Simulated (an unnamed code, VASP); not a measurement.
**Cross-check of Bi2Se3 (Paraguanajuatite) between VASP and the unnamed code**

Aim: how closely do two programs agree when they are given the same cell, functional and k mesh? Other levels of theory on this material are compared in a session of their own.

Main program and level: unnamed code; plane waves, with VASP 6.6.1 beside it; band structure at r2SCAN.

### 1. The starting structure

The structure is trigonal, space group R-3m (No. 166). The conventional cell has a = 4.143 Å, b = 4.143 Å, c = 28.636 Å, α = 90.00°, β = 90.00°, γ = 120.00°. Bi has 6 Se at 2.85 to 3.07 Å nearest. Nearest to Se lie 6 Bi at 3.07 Å. Nearest to Se lie 3 Bi at 2.85 Å. Farther neighbours and most contacts between anions are not listed.

### 2. VASP: band structure, r2SCAN

Levels along a path test the potential and the projectors away from the mesh points.

Lines of VASP's logs that name or quote its potential files are left out.

INCAR reads:

```
SYSTEM = Bi2Se3
PREC = Accurate
ENCUT = 400
EDIFF = 1E-06
NELM = 100
ISMEAR = 0
SIGMA = 0.02
LREAL = .FALSE.
ALGO = Normal
METAGGA = R2SCAN
LASPH = .TRUE.
NBANDS = 39
LORBIT = 11
LWAVE = .FALSE.
LCHARG = .FALSE.
KPAR = 8
```

POSCAR reads:

```
Bi2Se3
1.0
    2.0715000000      1.1959810826      9.5453333333
   -2.0715000000      1.1959810826      9.5453333333
    0.0000000000     -2.3919621653      9.5453333333
Bi Se
2 3
Direct
    0.4008000000      0.4008000000      0.4008000000
    0.5992000000      0.5992000000      0.5992000000
    0.0000000000      0.0000000000      0.0000000000
    0.2117000000      0.2117000000      0.2117000000
    0.7883000000      0.7883000000      0.7883000000
```

KPOINTS reads:

```
Automatic mesh
0
Gamma
4 4 4
0 0 0
```

KPOINTS_OPT reads:

```
Line mode
16
Line-mode
Reciprocal
  0.00000000   0.00000000   0.00000000 GAMMA
  0.50000000   0.00000000   0.00000000 L

  0.50000000   0.00000000   0.00000000 L
  0.50000000   0.17713253  -0.17713253 B1

  0.82286747   0.50000000   0.17713253 B
  0.50000000   0.50000000   0.50000000 Z

  0.50000000   0.50000000   0.50000000 Z
  0.00000000   0.00000000   0.00000000 GAMMA

  0.00000000   0.00000000   0.00000000 GAMMA
  0.33856627   0.00000000  -0.33856627 X

  0.66143373   0.33856627   0.00000000 Q
  0.50000000   0.50000000   0.00000000 F

  0.50000000   0.50000000   0.00000000 F
  0.66143373   0.66143373   0.17713253 P1

  0.66143373   0.66143373   0.17713253 P1
  0.50000000   0.50000000   0.50000000 Z

  0.50000000   0.00000000   0.00000000 L
  0.82286747   0.33856627   0.33856627 P
```

The projector-augmented-wave data sets are Bi_d and Se (PBE family, release 64).

Run with:

```console
$ mpirun -np 8 vasp_std
```

Numbers of over 12 decimals in the logs are rounded to 6 here.

What it wrote:

```text
[banner, memory and clock lines left out]
running    8 mpi-ranks, on    1 nodes
 distrk:  each k-point on    1 cores,    8 groups
 distr:  one band on    1 cores,    1 groups

 POSCAR found type information on POSCAR BiSe
 POSCAR found :  2 types and       5 ions
|                                                                             |
|           W    W    AA    RRRRR   N    N  II  N    N   GGGG   !!!           |
|           W    W   A  A   R    R  NN   N  II  NN   N  G    G  !!!           |
|           W    W  A    A  R    R  N N  N  II  N N  N  G       !!!           |
|           W WW W  AAAAAA  RRRRR   N  N N  II  N  N N  G  GGG   !            |
|           WW  WW  A    A  R   R   N   NN  II  N   NN  G    G                |
|           W    W  A    A  R    R  N    N  II  N    N   GGGG   !!!           |
|                                                                             |
|     For optimal performance we recommend to set                             |
|       NCORE = 2 up to number-of-cores-per-socket                            |
|     NCORE specifies how many cores store one orbital (NPAR=cpu/NCORE).      |
|     This setting can greatly improve the performance of VASP for DFT.       |
|     The default, NCORE=1 might be grossly inefficient on modern             |
|     multi-core architectures or massively parallel machines. Do your        |
|     Unfortunately you need to use the default for GW and RPA                |
|     calculations (for HF NCORE is supported but not extensively tested      |
|     yet).                                                                   |
|                                                                             |

|                                                                             |
|               ----> ADVICE to this user running VASP <----                  |
|                                                                             |
|     You enforced a specific xc type in the INCAR file but a different       |
|     [... a line on the potential file left out ...]
|     I HOPE YOU KNOW WHAT YOU ARE DOING!                                     |
|                                                                             |

 LDA part: xc-table for (None), standard interpolation
 POSCAR, INCAR and KPOINTS ok, starting setup
 FFT: planning ... GRIDC
 FFT: planning ... GRID_SOFT
 FFT: planning ... GRID
 WAVECAR not read
 entering main loop
       N       E                     dE             d eps       ncg     rms          rms(c)
DAV:   1     0.289235524569E+03    0.28924E+03   -0.19561E+04  1014   0.108E+03
DAV:   2    -0.121410474010E+03   -0.41065E+03   -0.38607E+03  1069   0.322E+02
DAV:   3    -0.170904400369E+03   -0.49494E+02   -0.47943E+02  1206   0.125E+02
DAV:   4    -0.172985344182E+03   -0.20809E+01   -0.20678E+01  1228   0.280E+01
DAV:   5    -0.173065498907E+03   -0.80155E-01   -0.80144E-01  1401   0.512E+00    0.552E+00
DAV:   6    -0.161959502907E+03    0.11106E+02   -0.31474E+00  1291   0.176E+01    0.417E+00
DAV:   7    -0.161997989568E+03   -0.38487E-01   -0.44015E-01  1191   0.298E+00    0.202E+00
DAV:   8    -0.162027344603E+03   -0.29355E-01   -0.75004E-02  1240   0.173E+00    0.676E-01
DAV:   9    -0.162032320597E+03   -0.49760E-02   -0.52592E-03  1330   0.494E-01    0.198E-01
DAV:  10    -0.162032466785E+03   -0.14619E-03   -0.13362E-03  1199   0.232E-01    0.820E-02
DAV:  11    -0.162032751822E+03   -0.28504E-03   -0.33839E-04  1161   0.919E-02    0.509E-02
DAV:  12    -0.162032788839E+03   -0.37016E-04   -0.66860E-05  1398   0.408E-02    0.169E-02
DAV:  13    -0.162032791439E+03   -0.26001E-05   -0.13130E-05  1250   0.291E-02    0.388E-03
DAV:  14    -0.162032791708E+03   -0.26863E-06   -0.63100E-07   759   0.564E-03
   1 F= -.16203279E+03 E0= -.16203279E+03  d E =-.459181E-15
 Start KPOINTS_OPT (optional k-point list driver)
k-point batch [1-13\144]
       N       E                     dE             ncg
DAV:   1     0.778648719214E+03   -0.51349E+04     1014
DAV:   2    -0.463351772658E+04   -0.54122E+04     1037
DAV:   3    -0.530935910183E+04   -0.67584E+03     1231
DAV:   4    -0.533743654877E+04   -0.28077E+02     1212
DAV:   5    -0.533849931736E+04   -0.10628E+01     1399
DAV:   6    -0.533851733942E+04   -0.18022E-01     1372
DAV:   7    -0.533851777371E+04   -0.43429E-03     1436
DAV:   8    -0.533851778062E+04   -0.69085E-05     1332
DAV:   9    -0.533851778075E+04   -0.13468E-06      711
[...]
k-point batch [144-144\144]
       N       E                     dE             ncg
DAV:   1     0.151356833932E+05   -0.12596E+04       78
DAV:   2     0.147294899801E+05   -0.40619E+03       78
DAV:   3     0.146818484906E+05   -0.47641E+02      100
DAV:   4     0.146799619169E+05   -0.18866E+01      100
DAV:   5     0.146799153495E+05   -0.46567E-01      116
DAV:   6     0.146799144276E+05   -0.92196E-03      108
DAV:   7     0.146799144104E+05   -0.17189E-04      116
DAV:   8     0.146799144099E+05   -0.49790E-06      100
```

Parts of OUTCAR (step 2):

```text
ion  position               nearest neighbor table
   1  0.401  0.401  0.401-   5 2.85   5 2.85   5 2.85   3 3.07   3 3.07   3 3.07
   2  0.599  0.599  0.599-   4 2.85   4 2.85   4 2.85   3 3.07   3 3.07   3 3.07
   3  0.000  0.000  0.000-   2 3.07   2 3.07   1 3.07   1 3.07   2 3.07   1 3.07
   4  0.212  0.212  0.212-   2 2.85   2 2.85   2 2.85
   5  0.788  0.788  0.788-   1 2.85   1 2.85   1 2.85

  LATTYP: Found a trigonal (rhomboedric) cell.
 ALAT       =     9.8404710987
 COS(alpha) =     0.9113725833

 Subroutine GETGRP returns: Found 12 space group operations
 (whereof 12 operations were pure point group operations)

The static configuration has the point symmetry D_3d.

 Found     13 irreducible k-points:

   k-points           NKPTS =     13   k-points in BZ     NKDIM =     13   number of bands    NBANDS=     39

   dimension x,y,z NGX =    64 NGY =   64 NGZ =   64
   dimension x,y,z NGXF=   128 NGYF=  128 NGZF=  128

   ENCUT  =  400.0 eV  29.40 Ry    5.42 a.u.  16.05 16.05 16.05*2*pi/ulx,y,z

   NELECT =      48.0000    total number of electrons

 k-points in reciprocal lattice and weights: Automatic mesh
   0.00000000  0.00000000  0.00000000       0.016
   0.25000000  0.00000000 -0.00000000       0.094
   0.50000000  0.00000000 -0.00000000       0.047
   0.25000000  0.25000000 -0.00000000       0.094
   0.50000000  0.25000000 -0.00000000       0.188
  -0.25000000  0.25000000  0.00000000       0.094
   0.50000000  0.50000000 -0.00000000       0.047
   0.25000000  0.25000000  0.25000000       0.031
   0.50000000  0.25000000  0.25000000       0.094
  -0.25000000  0.25000000  0.25000000       0.094
   0.50000000  0.50000000  0.25000000       0.094
  -0.25000000  0.50000000  0.25000000       0.094
   0.50000000  0.50000000  0.50000000       0.016

 average (electrostatic) potential at core
       1-113.1185       2-113.1185       3 -57.4171       4 -57.5892       5 -57.5892

 E-fermi :   4.8991

 k-point     1 :       0.0000    0.0000    0.0000
  band No.  band energies     occupation
    ...
     20       2.7807      2.00000
     21       2.7807      2.00000
     22       3.4553      2.00000
     23       3.4553      2.00000
     24       4.7958      2.00000
     25       5.2860      0.00000
     26       6.3335      0.00000
     27       6.3335      0.00000
     28       7.1544      0.00000
     29       7.7000      0.00000
    ...

 k-point     2 :       0.2500    0.0000   -0.0000
  band No.  band energies     occupation
    ...
     20       2.2794      2.00000
     21       2.9274      2.00000
     22       3.4123      2.00000
     23       3.5519      2.00000
     24       4.2401      2.00000
     25       6.2296      0.00000
     26       6.9669      0.00000
     27       7.1473      0.00000
     28       7.8070      0.00000
     29       8.1700      0.00000
    ...

 k-point     3 :       0.5000    0.0000   -0.0000
  band No.  band energies     occupation
    ...
     20       1.6046      2.00000
     21       1.6963      2.00000
     22       2.5502      2.00000
     23       3.4270      2.00000
     24       4.2091      2.00000
     25       5.8812      0.00000
     26       6.8939      0.00000
     27       8.0185      0.00000
     28       8.1819      0.00000
     29       9.2141      0.00000
    ...

  Total        1.0953707      1.0953707      1.1525058      0.0000000     -0.0000000      0.0000000
  in kB       12.3685877     12.3685877     13.0137396      0.0000000     -0.0000000      0.0000000
  external PRESSURE =      12.5836383 kB  Pullay stress =       0.0000000 kB

  energy-cutoff  :      400.00
  volume of cell :      141.89
      direct lattice vectors                 reciprocal lattice vectors
     2.071500000  1.195981083  9.545333333     0.241370987  0.139355604  0.034921078
    -2.071500000  1.195981083  9.545333333    -0.241370987  0.139355604  0.034921078
     0.000000000 -2.391962165  9.545333333     0.000000000 -0.278711209  0.034921078

 POSITION                                       TOTAL-FORCE (eV/Angst)
 -----------------------------------------------------------------------------------
      0.00000     -0.00000     11.47731         0.000000      0.000000     -0.059303
      0.00000     -0.00000     17.15869         0.000000     -0.000000      0.059303
      0.00000      0.00000      0.00000         0.000000      0.000000     -0.000000
      0.00000     -0.00000      6.06224         0.000000     -0.000000      0.088809
      0.00000     -0.00000     22.57376         0.000000      0.000000     -0.088809
 -----------------------------------------------------------------------------------
    total drift:                               -0.000000     -0.000000      0.000000

  FREE ENERGIE OF THE ION-ELECTRON SYSTEM (eV)
  ---------------------------------------------------
  free  energy   TOTEN  =      -162.0327917075 eV

  energy  without entropy=     -162.0327917075  energy(sigma->0) =     -162.03279171

 total charge
# of ion       s       p       d       tot
------------------------------------------
    1        1.591   1.044   9.956  12.591
    2        1.591   1.044   9.956  12.591
    3        1.466   2.383   0.021   3.870
    4        1.488   2.317   0.023   3.828
    5        1.488   2.317   0.023   3.828
--------------------------------------------------
tot          7.624   9.106  19.980  36.709

[... 3 further parts left out ...]
```

The run ends at a pressure of 1.26 GPa, with forces up to 0.089 eV/Å.

[end of part 1 of 2]

[Lines on the potential files, build, host, timing and source positions are cut from VASP's logs without a mark.]

[Logs are printed without paths, hosts, clocks, repeated set-up lines and the standing remarks that a program may print on its own settings, such as how far it seeks lower states.]

[Hosts, paths, dates, database ids (printed as entryN), source tags and the programs' standing remarks are cut or masked in the printed files.]
